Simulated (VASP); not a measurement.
A run of VASP 6.6.1:

Contents of INCAR:

```
  PREC = Accurate
  ENCUT = 520
  EDIFF = 1E-6
  ISMEAR = -1
  SIGMA = 0.05
  LREAL = False
  LASPH = True
  NELM = 60
  ALGO = Normal
  ISIF = 2
  LWAVE = False
  LCHARG = False
  METAGGA = R2SCAN
  LMIXTAU = True
  NBANDS = 32
```

Contents of KPOINTS:

```
regular mesh
0
Gamma
  6 6 6
```

The input POSCAR:

```
Sc3TlB
1.0
    4.5200000000      0.0000000000      0.0000000000
    0.0000000000      4.5200000000      0.0000000000
    0.0000000000      0.0000000000      4.5200000000
Tl Sc B
1 3 1
Direct
    0.0000000000      0.0000000000      0.0000000000
    0.5000000000      0.5000000000      0.0000000000
    0.5000000000      0.0000000000      0.5000000000
    0.0000000000      0.5000000000      0.5000000000
    0.5000000000      0.5000000000      0.5000000000
```

Potentials or basis: VASP PAW PBE potentials, release 64 (Tl_d, Sc_sv, B).

Run with:

```sh
$ cat potpaw_PBE.64/Tl_d/POTCAR potpaw_PBE.64/Sc_sv/POTCAR potpaw_PBE.64/B/POTCAR > POTCAR
$ mpirun -np 1 vasp_std > vasp.out
```

Hardware: 1 thread of Intel(R) Xeon(R) Platinum 8488C (Sapphire Rapids), on a shared host.

Q: How long does it take, and how much memory?

A: It took 2.5 min on 1 thread of Intel(R) Xeon(R) Platinum 8488C (Sapphire Rapids), with other jobs on the host, peak memory 0.24 GiB. Counts: scf iterations 19, k points 20.
